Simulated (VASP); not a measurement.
# YCu2 (Imma) in VASP: single point with r2SCAN

Aim: the single point of YCu2 with r2SCAN.

Program: VASP 6.6.1. These are calculated values, not measurements. Logs are shortened: lines on timing, memory, paths and dates and some standing lists are left out, and cuts for length are marked.

## (1) The cell of the first run

It takes space group Imma (No. 74, orthorhombic). The conventional cell has a = 4.276 Å, b = 6.861 Å, c = 7.233 Å, α = 90.00°, β = 90.00°, γ = 90.00°. Within 3.9 Å of Y (site symmetry mm2) lie 12 Cu at 2.94 to 3.11 Å and 4 Y at 3.49 to 3.68 Å. Within 3.3 Å of Cu (site symmetry m) lie 4 Cu at 2.46 to 2.70 Å and 6 Y at 2.94 to 3.11 Å.

## (2) Single point, r2SCAN

Contents of POSCAR:

```
YCu2
1.0
   -2.1379629917      3.4303517829      3.6165826099
    2.1379629917     -3.4303517829      3.6165826099
    2.1379629917      3.4303517829     -3.6165826099
Y Cu
2 4
Direct
    0.7927552089      0.5427552089      0.2500000000
    0.2072447911      0.4572447911      0.7500000000
    0.2182583000      0.1653549376      0.0529033624
    0.6124515752      0.1653549376      0.4470966376
    0.7817417000      0.8346450624      0.9470966376
    0.3875484248      0.8346450624      0.5529033624
```

Contents of INCAR.step1:

```
PREC = Accurate ; ENCUT = 520
ISMEAR = -1 ; SIGMA = 0.1
LREAL = False ; LASPH = True
NELM = 100 ; NBANDS = 42
GGA = PE ; ALGO = Normal
EDIFF = 1E-4 ; LWAVE = True
LCHARG = False
```

Contents of INCAR.step2:

```
PREC = Accurate ; ENCUT = 520
EDIFF = 1E-7 ; ISMEAR = -1
SIGMA = 0.1 ; LREAL = False
LASPH = True ; NELM = 100
ALGO = Normal ; ISIF = 2
LWAVE = False ; LCHARG = False
METAGGA = R2SCAN ; LMIXTAU = True
NBANDS = 42 ; ISTART = 1
```

Contents of KPOINTS:

```
regular mesh
0
Gamma
  6 6 6
```

Potentials or basis: VASP PAW PBE potentials, release 64 (Y_sv, Cu).

On the command line:

```
cat potpaw_PBE.64/Y_sv/POTCAR potpaw_PBE.64/Cu/POTCAR > POTCAR
cp INCAR.step1 INCAR
mpirun -np 1 vasp_std > vasp.out
cp INCAR.step2 INCAR
mpirun -np 1 vasp_std > vasp.out
```

OUTCAR:

```text
PREC = Accurate
   ENCUT = 520
   EDIFF = 1E-7
   ISMEAR = -1
   LREAL = False
   LASPH = True
   NELM = 100
   ISIF = 2
   METAGGA = R2SCAN
   ISTART = 1

 ion  position               nearest neighbor table
   1  0.793  0.543  0.250-   5 2.94   6 2.94   5 2.94   6 2.94   5 2.96   6 2.96   4 3.05   3 3.05
                             3 3.11   4 3.11   4 3.11   3 3.11   2 3.49   2 3.49   2 3.68   2 3.68
   2  0.207  0.457  0.750-   3 2.94   4 2.94   4 2.94   3 2.94   3 2.96   4 2.96   5 3.05   6 3.05
                             6 3.11   5 3.11   6 3.11   5 3.11   1 3.49   1 3.49   1 3.68   1 3.68
   3  0.218  0.165  0.053-   6 2.46   6 2.46   5 2.50   4 2.70   2 2.94   2 2.94   2 2.96   1 3.05
                             1 3.11   1 3.11
   4  0.612  0.165  0.447-   5 2.46   5 2.46   6 2.50   3 2.70   2 2.94   2 2.94   2 2.96   1 3.05
                             1 3.11   1 3.11
   5  0.782  0.835  0.947-   4 2.46   4 2.46   3 2.50   6 2.70   1 2.94   1 2.94   1 2.96   2 3.05
                             2 3.11   2 3.11
   6  0.388  0.835  0.553-   3 2.46   3 2.46   4 2.50   5 2.70   1 2.94   1 2.94   1 2.96   2 3.05
                             2 3.11   2 3.11

  LATTYP: Found a body centered orthorhombic cell.
 ALAT       =     4.2759259834
 B/A-ratio  =     1.6044953988
 C/A-ratio  =     1.6916020642

  Lattice vectors:

 A1 = (  -2.1379629917,   3.4303517829,   3.6165826099)
 A2 = (   2.1379629917,  -3.4303517829,   3.6165826099)
 A3 = (   2.1379629917,   3.4303517829,  -3.6165826099)

Analysis of symmetry for initial positions (statically):
=====================================================================
 Subroutine PRICEL returns:
 Original cell was already a primitive cell.

 Routine SETGRP: Setting up the symmetry group for a
 body centered orthorhombic supercell.

 Subroutine GETGRP returns: Found  8 space group operations
 (whereof  4 operations were pure point group operations)
 out of a pool of  8 trial point group operations.

The static configuration has the point symmetry C_2h.
 The point group associated with its full space group is D_2h.

Analysis of symmetry for dynamics (positions and initial velocities):
=====================================================================
 Subroutine PRICEL returns:
 Original cell was already a primitive cell.

 Routine SETGRP: Setting up the symmetry group for a
 body centered orthorhombic supercell.

 Subroutine GETGRP returns: Found  8 space group operations
 (whereof  4 operations were pure point group operations)
 out of a pool of  8 trial point group operations.

The dynamic configuration has the point symmetry C_2h.
 The point group associated with its full space group is D_2h.

 Subroutine INISYM returns: Found  8 space group operations
 (whereof  4 operations are pure point group operations),
 and found     1 'primitive' translations

----------------------------------------------------------------------------------------

                                     Primitive cell

  volume of cell :     106.0956

  direct lattice vectors                    reciprocal lattice vectors
    -2.137962992  3.430351783  3.616582610     0.000000000  0.145757646  0.138252061
     2.137962992 -3.430351783  3.616582610     0.233867472  0.000000000  0.138252061
     2.137962992  3.430351783 -3.616582610     0.233867472  0.145757646  0.000000000

  length of vectors
     5.423824194  5.423824194  5.423824194     0.200895305  0.271675591  0.275570836

  position of ions in fractional coordinates (direct lattice)
     0.792755209  0.542755209  0.250000000
     0.207244791  0.457244791  0.750000000
     0.218258300  0.165354938  0.052903362
     0.612451575  0.165354938  0.447096638
     0.781741700  0.834645062  0.947096638
     0.387548425  0.834645062  0.552903362

  ion indices of the primitive-cell ions
   primitive index   ion index
                 1           1
                 2           2
                 3           3
                 4           4
                 5           5
                 6           6

----------------------------------------------------------------------------------------

 KPOINTS: regular mesh

Automatic generation of k-mesh.
 Grid dimensions read from file:
 generate k-points for:    6    6    6

 Generating k-lattice:

  Cartesian coordinates                     Fractional coordinates (reciprocal lattice)
     0.000000000  0.024292941  0.023042010     0.166666667 -0.000000000  0.000000000
     0.038977912  0.000000000  0.023042010    -0.000000000  0.166666667  0.000000000
     0.038977912  0.024292941  0.000000000     0.000000000  0.000000000  0.166666667

  Length of vectors
     0.033482551  0.045279265  0.045928473

  Shift w.r.t. Gamma in fractional coordinates (k-lattice)
     0.000000000  0.000000000  0.000000000

 Subroutine IBZKPT returns following result:
 ===========================================

 Found     46 irreducible k-points:

 Following reciprocal coordinates:
            Coordinates               Weight
  0.000000  0.000000  0.000000      1.000000
  0.166667 -0.000000  0.000000      4.000000
  0.333333 -0.000000  0.000000      4.000000
  0.500000 -0.000000  0.000000      2.000000
 -0.000000  0.166667  0.000000      4.000000
  0.166667  0.166667  0.000000      8.000000
[... 16 lines left out ...]
 -0.166667  0.166667  0.166667      2.000000
  0.166667  0.333333  0.166667      4.000000
 [... further k-points ...]
   k-points           NKPTS =     46   k-points in BZ     NKDIM =     46   number of bands    NBANDS=     42
   number of dos      NEDOS =    301   number of ions     NIONS =      6
   total plane-waves  NPLWV =  64000
   dimension x,y,z NGX =    40 NGY =   40 NGZ =   40
   dimension x,y,z NGXF=    80 NGYF=   80 NGZF=   80
   ions per type =               2   4
   NGX,Y,Z   is equivalent  to a cutoff of  12.26, 12.26, 12.26 a.u.
   NGXF,Y,Z  is equivalent  to a cutoff of  24.52, 24.52, 24.52 a.u.
 SYSTEM =  unknown system
   PREC   = accura    normal or accurate (medium, high low for compatibility)
   ISTART =      1    job   : 0-new  1-cont  2-samecut
   ICHARG =      0    charge: 1-file 2-atom 10-const
   ISPIN  =      1    spin polarized calculation?
   LNONCOLLINEAR =      F non collinear calculations
   LSORBIT =      F    spin-orbit coupling
   LASPH  =      T    aspherical Exc in radial PAW
   ENCUT  =  520.0 eV  38.22 Ry    6.18 a.u.  10.08 10.08 10.08*2*pi/ulx,y,z
   NELM   =    100;   NELMIN=  2; NELMDL=  0     # of ELM steps
   EDIFF  = 0.1E-06   stopping-criterion for ELM
   LREAL  =      F    real-space projection
   EDIFFG = 0.1E-05   stopping-criterion for IOM
   NSW    =      0    number of steps for IOM
   IBRION =     -1    ionic relax: 0-MD 1-quasi-New 2-CG
   NFREE  =      0    steps in history (QN), initial steepest desc. (CG)
   ISIF   =      2    stress and relaxation
   ISYM   =      2    0-nonsym 1-usesym 2-fastsym
   POTIM  = 0.5000    time-step for ionic-motion
   TEBEG  =    0.0;   TEEND  =   0.0 temperature during run
   PSTRESS=    0.0 pullay stress
   NELECT =      66.0000    total number of electrons
   NUPDOWN=      -1.0000    fix difference up-down
   EMIN   =  10.00;   EMAX   =-10.00  energy-range for DOS
   EFERMI =   0.00;   METHOD = LEGACY
   ISMEAR =    -1;   SIGMA  =   0.10  broadening in eV -4-tet -1-fermi 0-gaus
   EFERMI_NEDOS =   21; number of points for ismear=-14 and -15
   IALGO  =     38    algorithm
   IMIX   =      4    mixing-type and parameters
     AMIX     =   0.40;   BMIX     =  1.00
     AMIX_MAG =   1.60;   BMIX_MAG =  1.00
  volume/ion in A,a.u.               =      17.68       119.33
  Fermi-wavevector in a.u.,A,eV,Ry     =   1.397517  2.640924 26.572906  1.953053
  Thomas-Fermi vector in A             =   2.520765
   LORBIT       =      0    0 simple, 1 ext, 2 COOP (PROOUT), +10 PAW based schemes
   METAGGA = R2SCAN    functional components
   LHFCALC =     F    Hartree Fock is set to
   AEXX    =    0.0000 exact exchange contribution
   IVDW    =     0    specifies the selected vdW correction
   LEPSILON=     F    determine dielectric tensor
   LRPA    =     F    only Hartree local field effects (RPA)
 non-spin polarized calculation
  energy-cutoff  :      520.00
  volume of cell :      106.10
 maximum number of plane-waves:      2881
   NGX = 21   NGY = 21   NGZ = 21

 number of electron      66.0000008 magnetization

 Free energy of the ion-electron system (eV)
  ---------------------------------------------------
  ext. energy  EPLUGINS =         0.00000000
  ---------------------------------------------------
  free energy    TOTEN  =       -85.47143189 eV

  energy without entropy =      -85.35476336  energy(sigma->0) =      -85.41309762

 E-fermi :   5.4350     XC(G=0): -11.9816

 val. band max:        5.4201846354   @ k =   0.3333   0.3333   0.1667
 cond. band min:       5.4413490625   @ k =   0.3333  -0.1667   0.1667
 fundamental gap:      0.0211644270
 Fermi energy:         5.4350199744

 k-point     1 :       0.0000    0.0000    0.0000
  band No.  band energies     occupation
      1     -38.7495      2.00000
      2     -38.6994      2.00000
      3     -18.2897      2.00000
      4     -18.1644      2.00000
      5     -18.0577      2.00000
      6     -18.0395      2.00000
[... 34 lines left out ...]
     41      10.1427      0.00000
     42      10.4101      0.00000

 k-point     2 :       0.1667   -0.0000    0.0000
  band No.  band energies     occupation
      1     -38.7464      2.00000
      2     -38.7024      2.00000
      3     -18.2691      2.00000
      4     -18.1681      2.00000
      5     -18.0658      2.00000
      6     -18.0338      2.00000
[... 34 lines left out ...]
     41       9.9598      0.00000
     42      10.6954      0.00000

 k-point     3 :       0.3333   -0.0000    0.0000
  band No.  band energies     occupation
      1     -38.7386      2.00000
      2     -38.7100      2.00000
      3     -18.2149      2.00000
      4     -18.1730      2.00000
      5     -18.0754      2.00000
      6     -18.0423      2.00000
[... 897 lines left out ...]
      4     -18.1663      2.00000
      5     -18.1300      2.00000
      6     -18.0637      2.00000
[... 34 lines left out ...]
     41       9.7351      0.00000
     42      10.7344      0.00000

 k-point    24 :       0.1667    0.3333    0.1667
  band No.  band energies     occupation
      1     -38.7300      2.00000
      2     -38.7137      2.00000
      3     -18.2244      2.00000
      4     -18.1746      2.00000
      5     -18.1651      2.00000
      6     -18.0405      2.00000
[... 34 lines left out ...]
     41       9.5514      0.00000
     42       9.9608      0.00000

 [... further k-points ...]

------------------------ aborting loop because EDIFF is reached ----------------------------------------

  FORCE on cell =-STRESS in cart. coord.  units (eV):
  Direction    XX          YY          ZZ          XY          YZ          ZX
  --------------------------------------------------------------------------------------
  -------------------------------------------------------------------------------------
  Total        0.1249933      0.1140880      0.0978963      0.0000000     -0.0000000      0.0000000
  in kB        1.8875575      1.7228736      1.4783578      0.0000000     -0.0000000      0.0000000
  external PRESSURE =       1.6962630 kB  Pullay stress =       0.0000000 kB

 VOLUME and BASIS-vectors are now :
 -----------------------------------------------------------------------------
  energy-cutoff  :      520.00
  volume of cell :      106.10
      direct lattice vectors                 reciprocal lattice vectors
    -2.137962992  3.430351783  3.616582610     0.000000000  0.145757646  0.138252061
     2.137962992 -3.430351783  3.616582610     0.233867472  0.000000000  0.138252061
     2.137962992  3.430351783 -3.616582610     0.233867472  0.145757646  0.000000000

 POSITION                                       TOTAL-FORCE (eV/Angst)
 -----------------------------------------------------------------------------------
      0.00000      1.71518      3.92584         0.000000     -0.000000      0.000898
      2.13796      1.71518     -0.30926        -0.000000     -0.000000     -0.000898
     -0.00000      0.36295      1.19604         0.000000     -0.005640      0.000132
     -0.00000      3.06740      1.19604        -0.000000      0.005640      0.000132
      2.13796      3.06740      2.42054        -0.000000      0.005640     -0.000132
      2.13796      0.36295      2.42054         0.000000     -0.005640     -0.000132
 -----------------------------------------------------------------------------------
    total drift:                                0.000000     -0.000000      0.000000

  FREE ENERGIE OF THE ION-ELECTRON SYSTEM (eV)
  ---------------------------------------------------
  free  energy   TOTEN  =       -85.4714318859 eV

  energy  without entropy=      -85.3547633639  energy(sigma->0) =      -85.41309762
```

Wall time 20 min (1 thread of Intel Xeon Platinum 8259CL at 2.50GHz (Skylake/Cascade Lake), shared host); peak memory 0.39 GiB.

Results:

```yaml
Free_energy: -85.4714 eV
Pressure: 0.2 GPa
Largest_force: 0.006 eV/Å
Band_gap_on_the_k_mesh: zero (bands 33 and 34 overlap by 1.33 eV)
```

Forces in eV/Å, atoms in the order of the input:
```
Y    0.000  0.000  0.001
Y    0.000  0.000 -0.001
Cu   0.000 -0.006  0.000
Cu   0.000  0.006  0.000
Cu   0.000  0.006  0.000
Cu   0.000 -0.006  0.000
```

Levels at points of the mesh, in eV from the Fermi level:
```
           k point  band 29  band 30  band 31  band 32  band 33  band 34  band 35  band 36  band 37  band 38
(0.00, 0.00, 0.00)    -2.41    -1.91    -1.03    -0.42    -0.33    -0.05     0.02     0.57     1.23     3.52
(0.50, 0.00, 0.00)    -2.56    -2.56    -0.98    -0.04     0.06     0.26     1.16     1.23     1.51     2.42
(0.00, 0.50, 0.00)    -2.38    -2.09    -2.03    -0.89    -0.36     0.05     0.13     0.69     0.87     2.60
(0.50, 0.50, 0.00)    -2.36    -2.36    -1.76    -1.76    -0.46    -0.46     1.03     1.03     1.33     1.33
(0.50, 0.50, 0.50)    -2.52    -2.44    -2.23    -1.87     0.87     0.87     2.24     2.32     2.51     2.66
```

Caveat: the PAW data sets were made with another functional, which shifts forces and pressure a little.

The gap in the log of VASP goes by the Fermi energy; the results here count the filled bands.